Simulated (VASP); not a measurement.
## EuPPt3: structure and properties in VASP

Wanted: the relaxed cell of EuPPt3 and its properties. The steps: relaxing cell and atoms (PBEsol + U), second relaxation, density, ELF and potential (PBEsol + U), bands along the symmetry lines (PBEsol + U) and total and projected DOS (PBEsol + U). The start is a cell from a database of measured crystal structures.

Method: PBEsol, DFT+U (Eu f 8 eV, Pt d 4.5 eV), spin-polarised from an antiferromagnetic start; plane waves and PAW (Pt, Eu, P), in VASP 6.6.1.

## Step 1: The structure

Before any relaxation, the start is as follows. It takes space group P4/nmm (No. 129, tetragonal). Conventional cell: a = 5.745 Å, b = 5.745 Å, c = 5.421 Å, α = 90.00°, β = 90.00°, γ = 90.00°. Nearest to Pt lie 2 P at 2.36 Å. Pt has 1 P at 2.30 Å and 4 Pt at 2.80 Å and 4 Eu at 2.98 Å nearest. Nearest to Eu lie 4 Pt at 2.98 Å and 4 P at 3.25 Å. P has 6 Pt at 2.30 to 3.12 Å and 4 Eu at 3.25 Å nearest. Farther neighbours are not listed.

## Step 2: Relaxing cell and atoms (PBEsol + U)

The start need not lie at this functional's minimum. ISIF = 3 frees volume, shape and positions, and EDIFFG sets the threshold on forces and stress at which the search stops. PBEsol restores the gradient expansion of exchange and is tuned for the cells of solids. A Hubbard U penalises fractional filling of the localised shell, which semilocal functionals favour.

The input, INCAR:

```
SYSTEM = EuPPt3
PREC = Accurate
ENCUT = 450
EDIFF = 1E-06
NELM = 150
ISMEAR = -1
SIGMA = 0.05
LREAL = .FALSE.
ALGO = Normal
GGA = PS
NBANDS = 69
ISPIN = 2
MAGMOM = 0 0 0 0 0 0 7 -7 0 0
LDAU = .TRUE.
LDAUTYPE = 2
LDAUL = 2 3 -1
LDAUU = 4.5 8 0
LDAUJ = 0 0 0
LDAUPRINT = 1
LASPH = .TRUE.
LMAXMIX = 6
AMIX = 0.2
BMIX = 1E-04
AMIX_MAG = 0.8
BMIX_MAG = 1E-04
LORBIT = 11
LWAVE = .FALSE.
LCHARG = .FALSE.
KPAR = 4
IBRION = 2
NSW = 60
ISIF = 3
EDIFFG = -0.01
```

The input, POSCAR:

```
EuPPt3
1.0
    5.7450700000      0.0000000000      0.0000000000
    0.0000000000      5.7450700000      0.0000000000
    0.0000000000      0.0000000000      5.4213800000
Pt Eu P
6 2 2
Direct
    0.7500000000      0.2500000000      0.5000000000
    0.7500000000      0.7500000000      0.5000000000
    0.2500000000      0.7500000000      0.5000000000
    0.2500000000      0.2500000000      0.5000000000
    0.5000000000      0.0000000000      0.8549000000
    0.0000000000      0.5000000000      0.1451000000
    0.5000000000      0.5000000000      0.0000000000
    0.0000000000      0.0000000000      0.0000000000
    0.5000000000      0.0000000000      0.2789000000
    0.0000000000      0.5000000000      0.7211000000
```

The input, KPOINTS:

```
Automatic mesh
0
Gamma
4 4 4
0 0 0
```

The projector-augmented-wave data sets are Pt, Eu and P (PBE family, release 64).

Command:

```console
> mpirun -np 4 vasp_std
```

The program printed:

```text
[banner, memory and clock lines left out]
running    4 mpi-ranks, on    1 nodes
 distrk:  each k-point on    1 cores,    4 groups
 distr:  one band on    1 cores,    1 groups

 POSCAR found type information on POSCAR PtEuP
 POSCAR found :  3 types and      10 ions
|                                                                             |
|               ----> ADVICE to this user running VASP <----                  |
|                                                                             |
|     You enforced a specific xc type in the INCAR file but a different       |
|     [... a line on the potential file left out ...]
|     I HOPE YOU KNOW WHAT YOU ARE DOING!                                     |
|                                                                             |

 LDA part: xc-table for (Slater+PW92), standard interpolation
 POSCAR, INCAR and KPOINTS ok, starting setup
 FFT: planning ... GRIDC
 FFT: planning ... GRID_SOFT
 FFT: planning ... GRID
 WAVECAR not read
 entering main loop
       N       E                     dE             d eps       ncg     rms          rms(c)
DAV:   1     0.888900591051E+03    0.88890E+03   -0.38103E+04  8154   0.517E+03
DAV:   2     0.133640050065E+03   -0.75526E+03   -0.68585E+03  8733   0.806E+02
DAV:   3    -0.326377224788E+02   -0.16628E+03   -0.15435E+03  7751   0.223E+02
DAV:   4    -0.505330841232E+02   -0.17895E+02   -0.17378E+02  8684   0.732E+01
DAV:   5    -0.535694037616E+02   -0.30363E+01   -0.30214E+01  9672   0.264E+01    0.705E+01
DAV:   6    -0.654009380374E+02   -0.11832E+02   -0.13300E+01  9054   0.338E+01    0.393E+01
DAV:   7    -0.657349724753E+02   -0.33403E+00   -0.39002E+00  9896   0.453E+01    0.242E+01
DAV:   8    -0.657638637500E+02   -0.28891E-01   -0.95743E-01  9856   0.152E+01    0.166E+01
DAV:   9    -0.658017814649E+02   -0.37918E-01   -0.33582E-01  9776   0.588E+00    0.899E+00
DAV:  10    -0.658220083273E+02   -0.20227E-01   -0.93267E-02  9534   0.163E+00    0.421E+00
DAV:  11    -0.658277173219E+02   -0.57090E-02   -0.27504E-02  9742   0.307E+00    0.188E+00
DAV:  12    -0.658280787086E+02   -0.36139E-03   -0.10829E-02  9480   0.188E+00    0.206E+00
DAV:  13    -0.658295254021E+02   -0.14467E-02   -0.98441E-03  9094   0.351E-01    0.105E+00
DAV:  14    -0.658301453739E+02   -0.61997E-03   -0.22289E-03  9824   0.529E-01    0.266E-01
DAV:  15    -0.658302277614E+02   -0.82387E-04   -0.12758E-03  9342   0.236E-01    0.195E-01
DAV:  16    -0.658302711889E+02   -0.43428E-04   -0.42031E-04  8713   0.761E-02    0.283E-01
DAV:  17    -0.658302726499E+02   -0.14610E-05   -0.49618E-05  8814   0.112E-01    0.109E-01
DAV:  18    -0.658302673872E+02    0.52627E-05   -0.43150E-05  8441   0.321E-02    0.721E-02
DAV:  19    -0.658302655750E+02    0.18123E-05   -0.85226E-06  6712   0.550E-02    0.367E-02
DAV:  20    -0.658302663772E+02   -0.80221E-06   -0.67616E-06  6104   0.236E-02
   1 F= -.65830266E+02 E0= -.65822041E+02  d E =-.658303E+02  mag=    -0.0000
 curvature:   0.00 expect dE= 0.000E+00 dE for cont linesearch  0.000E+00
 trial: gam= 0.00000 g(F)=  0.726E-01 g(S)=  0.605E+00 ort = 0.000E+00 (trialstep = 0.100E+01)
 search vector abs. value=  0.678E+00
 bond charge predicted
       N       E                     dE             d eps       ncg     rms          rms(c)
DAV:   1    -0.921673234269E+02   -0.26337E+02   -0.25533E+02  9646   0.176E+02    0.305E+02
DAV:   2    -0.135426339499E+03   -0.43259E+02   -0.99503E+02  8624   0.316E+02    0.195E+03
DAV:   3    -0.232747695374E+03   -0.97321E+02   -0.29363E+02  8680   0.132E+02    0.159E+03
DAV:   4    -0.127907709039E+03    0.10484E+03   -0.10559E+02  8416   0.819E+01    0.782E+02
DAV:   5    -0.460252824881E+02    0.81882E+02   -0.17587E+02  8155   0.618E+02    0.362E+02
DAV:   6    -0.566405941016E+02   -0.10615E+02   -0.10879E+02  9169   0.125E+02    0.359E+02
DAV:   7    -0.737254611112E+02   -0.17085E+02   -0.14819E+01  8904   0.257E+02    0.263E+02
DAV:   8    -0.770337513339E+02   -0.33083E+01   -0.92964E+00  9675   0.394E+01    0.266E+02
DAV:   9    -0.778496580913E+02   -0.81591E+00   -0.18395E+00  9515   0.122E+01    0.273E+02
DAV:  10    -0.777127741193E+02    0.13688E+00   -0.71440E-01  9875   0.451E+00    0.266E+02
DAV:  11    -0.763100876219E+02    0.14027E+01   -0.30059E-01  8552   0.106E+01    0.259E+02
DAV:  12    -0.728739704976E+02    0.34361E+01   -0.10252E+00  8478   0.256E+01    0.249E+02
DAV:  13    -0.698650570505E+02    0.30089E+01   -0.21112E+00  8872   0.462E+01    0.217E+02
DAV:  14    -0.698799016523E+02   -0.14845E-01   -0.11179E+00  9776   0.674E+00    0.174E+02
DAV:  15    -0.699311145093E+02   -0.51213E-01   -0.11315E-01  9321   0.357E+00    0.173E+02
DAV:  16    -0.700176635399E+02   -0.86549E-01   -0.27027E-02  9856   0.202E+00    0.167E+02
DAV:  17    -0.699737606473E+02    0.43903E-01   -0.12028E-02  9742   0.755E-01    0.170E+02
DAV:  18    -0.712537543365E+02   -0.12800E+01   -0.39448E-01  7475   0.444E+01    0.197E+02
DAV:  19    -0.714562066088E+02   -0.20245E+00   -0.12110E-01  9864   0.488E+00    0.212E+02
DAV:  20    -0.707406267011E+02    0.71558E+00   -0.74066E-02  8720   0.125E+01    0.231E+02
DAV:  21    -0.702326922502E+02    0.50793E+00   -0.62888E-02  8488   0.967E+00    0.238E+02
DAV:  22    -0.702013161734E+02    0.31376E-01   -0.22414E-02  9789   0.115E+00    0.237E+02
DAV:  23    -0.702245709454E+02   -0.23255E-01   -0.50189E-03  9688   0.125E+00    0.246E+02
DAV:  24    -0.691370341096E+02    0.10875E+01   -0.47549E-01  8068   0.278E+01    0.159E+02
DAV:  25    -0.683708211270E+02    0.76621E+00   -0.35067E-01  8920   0.288E+01    0.106E+02
DAV:  26    -0.681202064679E+02    0.25061E+00   -0.23801E-01  9774   0.112E+01    0.791E+01
DAV:  27    -0.679703384865E+02    0.14987E+00   -0.44449E-02  8912   0.865E+00    0.704E+01
DAV:  28    -0.679558920453E+02    0.14446E-01   -0.24023E-02  9805   0.200E+00    0.721E+01
DAV:  29    -0.679242318676E+02    0.31660E-01   -0.27506E-03  9560   0.118E+00    0.738E+01
DAV:  30    -0.678190431908E+02    0.10519E+00   -0.16671E-02  8031   0.969E+00    0.621E+01
[...]
DAV:  43    -0.657184129302E+02   -0.58188E-02   -0.53745E-02  9378   0.143E+00    0.463E+00
DAV:  44    -0.657194525056E+02   -0.10396E-02   -0.72339E-03  9784   0.973E-01    0.319E+00
DAV:  45    -0.657194054033E+02    0.47102E-04   -0.88299E-04  9866   0.170E-01    0.373E+00
DAV:  46    -0.657193801519E+02    0.25251E-04   -0.48486E-04  8496   0.721E-01    0.478E+00
DAV:  47    -0.657198685448E+02   -0.48839E-03   -0.57791E-04  9792   0.750E-01    0.254E+00
DAV:  48    -0.657199572722E+02   -0.88727E-04   -0.24762E-04  9370   0.138E-01    0.282E+00
DAV:  49    -0.657198508656E+02    0.10641E-03   -0.48687E-04  8891   0.753E-01    0.991E-01
DAV:  50    -0.657198704019E+02   -0.19536E-04   -0.16278E-04  9710   0.105E-01    0.623E-01
DAV:  51    -0.657198817624E+02   -0.11360E-04   -0.79458E-05  9477   0.399E-02    0.392E-01
DAV:  52    -0.657198856757E+02   -0.39133E-05   -0.91357E-06  5486   0.265E-02    0.361E-01
DAV:  53    -0.657198879835E+02   -0.23078E-05   -0.53780E-06  5217   0.612E-02    0.393E-01
DAV:  54    -0.657198889407E+02   -0.95721E-06   -0.59491E-06  6433   0.218E-02
   2 F= -.65719889E+02 E0= -.65712406E+02  d E =0.110377E+00  mag=    -0.0000
[... from here on, the cycles between the ionic steps are left out ...]
   3 F= -.65988975E+02 E0= -.65981136E+02  d E =-.158709E+00  mag=    -0.0000
   4 F= -.65989032E+02 E0= -.65981193E+02  d E =-.158766E+00  mag=    -0.0000
   5 F= -.65996223E+02 E0= -.65988139E+02  d E =-.719038E-02  mag=    -0.0000
   6 F= -.65999595E+02 E0= -.65991606E+02  d E =-.105631E-01  mag=    -0.0000
   7 F= -.65999909E+02 E0= -.65991944E+02  d E =-.314165E-03  mag=     0.0000
   8 F= -.65999942E+02 E0= -.65991970E+02  d E =-.346907E-03  mag=    -0.0000
   9 F= -.65999943E+02 E0= -.65991973E+02  d E =-.347839E-03  mag=    -0.0000
  10 F= -.65999938E+02 E0= -.65991973E+02  d E =-.342528E-03  mag=    -0.0000
  11 F= -.65999926E+02 E0= -.65991962E+02  d E =-.330275E-03  mag=    -0.0000
  12 F= -.65999917E+02 E0= -.65991952E+02  d E =-.321598E-03  mag=     0.0000
  13 F= -.66000230E+02 E0= -.65992286E+02  d E =-.312661E-03  mag=     0.0000
  14 F= -.66000350E+02 E0= -.65992429E+02  d E =-.433546E-03  mag=    -0.0000
  15 F= -.66000295E+02 E0= -.65992371E+02  d E =0.554370E-04  mag=    -0.0000
 trial-energy change:    0.000055  1 .order    0.000100   -0.000225    0.000426
 step:   0.4440(harm=  0.3425)  dis= 0.00029  next Energy=   -66.000405 (dE=-0.545E-04)
 bond charge predicted
       N       E                     dE             d eps       ncg     rms          rms(c)
DAV:   1    -0.660017896245E+02   -0.14952E-02   -0.18928E-02  9248   0.156E+00    0.128E+00
DAV:   2    -0.660006500111E+02    0.11396E-02   -0.23548E-03  8472   0.910E-01    0.469E-01
DAV:   3    -0.660004199807E+02    0.23003E-03   -0.93091E-04  9422   0.531E-01    0.319E-01
DAV:   4    -0.660004199143E+02    0.66484E-07   -0.14766E-04  8424   0.518E-02    0.715E-02
DAV:   5    -0.660003992183E+02    0.20696E-04   -0.54185E-05  9616   0.926E-02    0.148E-01
DAV:   6    -0.660003955998E+02    0.36185E-05   -0.67770E-06  7059   0.293E-02    0.944E-02
DAV:   7    -0.660003924623E+02    0.31375E-05   -0.30485E-05  9198   0.338E-02    0.794E-02
DAV:   8    -0.660003933787E+02   -0.91640E-06   -0.52348E-06  6393   0.229E-02
  16 F= -.66000393E+02 E0= -.65992472E+02  d E =-.429774E-04  mag=    -0.0000
 curvature:  -0.17 expect dE=-0.231E-05 dE for cont linesearch -0.136E-06
 trial: gam=-0.00739 g(F)=  0.266E-05 g(S)=  0.110E-04 ort = 0.136E-04 (trialstep = 0.881E+00)
 search vector abs. value=  0.135E-04
 reached required accuracy - stopping structural energy minimisation
```

The job ended after 31 min (4 MPI ranks of AMD EPYC 7R43, shared host; peak memory 1.9 GiB).

The logs omit lines about the potential files and the build; timing stands in the text.

(Continued in part 2 of 6.)

[Lines on the potential files, build, host, timing and source positions are cut from VASP's logs without a mark.]

[Logs are printed without paths, hosts, clocks, repeated set-up lines and the standing remarks that a program may print on its own settings, such as how far it seeks lower states.]

[Hosts, paths, dates, database ids (printed as entryN), source tags and the programs' standing remarks are cut or masked in the printed files.]

[A measured line is paired with the nearest computed mode of its activity, which favours agreement.]

[In band tables of VASP the shares of atoms and orbitals are scaled to a sum of 1 inside the atoms' spheres.]
